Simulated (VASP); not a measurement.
## VW7O24 (a cell with a defect): electric field gradients with PBE

The system is VW7O24 (a cell with a defect).

```
CELL_PARAMETERS angstrom
7.61241 0.00000 0.00000
0.00000 7.61241 0.00000
0.00000 0.00000 7.61241
ATOMIC_POSITIONS crystal
V 0.00000 0.00000 0.00000
W 0.00000 0.00000 0.50000
W 0.00000 0.50000 0.00000
W 0.00000 0.50000 0.50000
W 0.50000 0.00000 0.00000
W 0.50000 0.00000 0.50000
W 0.50000 0.50000 0.00000
W 0.50000 0.50000 0.50000
O 0.00000 0.00000 0.25000
O 0.00000 0.00000 0.75000
O 0.00000 0.50000 0.25000
O 0.00000 0.50000 0.75000
O 0.50000 0.00000 0.25000
O 0.50000 0.00000 0.75000
O 0.50000 0.50000 0.25000
O 0.50000 0.50000 0.75000
O 0.00000 0.25000 0.00000
O 0.00000 0.25000 0.50000
O 0.00000 0.75000 0.00000
O 0.00000 0.75000 0.50000
O 0.50000 0.25000 0.00000
O 0.50000 0.25000 0.50000
O 0.50000 0.75000 0.00000
O 0.50000 0.75000 0.50000
O 0.25000 0.00000 0.00000
O 0.25000 0.00000 0.50000
O 0.25000 0.50000 0.00000
O 0.25000 0.50000 0.50000
O 0.75000 0.00000 0.00000
O 0.75000 0.00000 0.50000
O 0.75000 0.50000 0.00000
O 0.75000 0.50000 0.50000
```

- Program: VASP 6.6.1
- Task: electric field gradients
- Functional: PBE
- Potentials or basis: VASP PAW PBE potentials, release 64 (V_sv, W_sv, O)
- Cutoff: 520 eV
- k mesh: 3 × 3 × 3
- Occupations: fermi-dirac, width 0.01 eV
- Spin: no spin polarisation
- Dipole correction: no
- Charge: -1
- Further INCAR settings: LREAL = Auto; ALGO = Fast; EDIFF = 1e-08; NBANDS = 150; NELECT = 256.0

```yaml
Largest_force: 0.521 eV/Å
Band_gap_on_the_k_mesh: 0.23 eV, direct
```

Forces in eV/Å, atoms in the order of the input:
```
V    0.000  0.000  0.000
W    0.000  0.000  0.000
W    0.000  0.000  0.000
W    0.000  0.000  0.000
W    0.000  0.000  0.000
W    0.000  0.000  0.000
W    0.000  0.000  0.000
W    0.000  0.000  0.000
O    0.000  0.000 -0.421
O    0.000  0.000  0.421
O    0.000  0.000  0.521
O    0.000  0.000 -0.521
O    0.000  0.000  0.521
O    0.000  0.000 -0.521
O    0.000  0.000  0.227
O    0.000  0.000 -0.227
O    0.000 -0.421  0.000
O    0.000  0.521  0.000
O    0.000  0.421  0.000
O    0.000 -0.521  0.000
O    0.000  0.521  0.000
O    0.000  0.227  0.000
O    0.000 -0.521  0.000
O    0.000 -0.227  0.000
O   -0.421  0.000  0.000
O    0.521  0.000  0.000
O    0.521  0.000  0.000
O    0.227  0.000  0.000
O    0.421  0.000  0.000
O   -0.521  0.000  0.000
O   -0.521  0.000  0.000
O   -0.227  0.000  0.000
```

Levels at points of the mesh, in eV from the valence-band top:
| k point | band 126 | band 127 | band 128 | band 129 | band 130 | band 131 |
| --- | --- | --- | --- | --- | --- | --- |
| (0.00, 0.00, 0.00) | 0.00 | 0.00 | 0.00 | 0.23 | 0.23 | 0.23 |

Electric field gradients, principal values (V/Å²):
```tsv
atom	Vxx	Vyy	Vzz
1 V	0.000	0.000	0.000
2 W	11.538	11.538	-23.076
3 W	11.538	11.538	-23.076
4 W	-13.452	-13.452	26.904
5 W	11.538	11.538	-23.076
6 W	-13.452	-13.452	26.904
7 W	-13.452	-13.452	26.904
8 W	0.000	0.000	0.000
9 O	-15.762	-15.762	31.524
10 O	-15.762	-15.762	31.524
11 O	-6.266	-23.865	30.132
12 O	-6.266	-23.865	30.132
13 O	-6.266	-23.865	30.132
14 O	-6.266	-23.865	30.132
15 O	-14.989	-14.989	29.978
16 O	-14.989	-14.989	29.978
17 O	-15.762	-15.762	31.524
18 O	-6.266	-23.865	30.132
19 O	-15.762	-15.762	31.524
20 O	-6.266	-23.865	30.132
21 O	-6.266	-23.865	30.132
22 O	-14.989	-14.989	29.978
23 O	-6.266	-23.865	30.132
24 O	-14.989	-14.989	29.978
25 O	-15.762	-15.762	31.524
26 O	-6.266	-23.865	30.132
27 O	-6.266	-23.865	30.132
28 O	-14.989	-14.989	29.978
29 O	-15.762	-15.762	31.524
30 O	-6.266	-23.865	30.132
31 O	-6.266	-23.865	30.132
32 O	-14.989	-14.989	29.978
```

Wall time 9.2 min on 1 thread of Intel(R) Xeon(R) 6975P-C (Granite Rapids), on a shared host, peak memory 0.59 GiB.

Caveat: the cell carries a net charge on a neutralising background, which shifts energy and pressure; the cell is charged against a uniform background, so pressure and absolute levels hang on convention; spin-orbit coupling is left out, which moves the levels of the heavy elements. As with any semilocal functional, this PBE gap is likely too small.
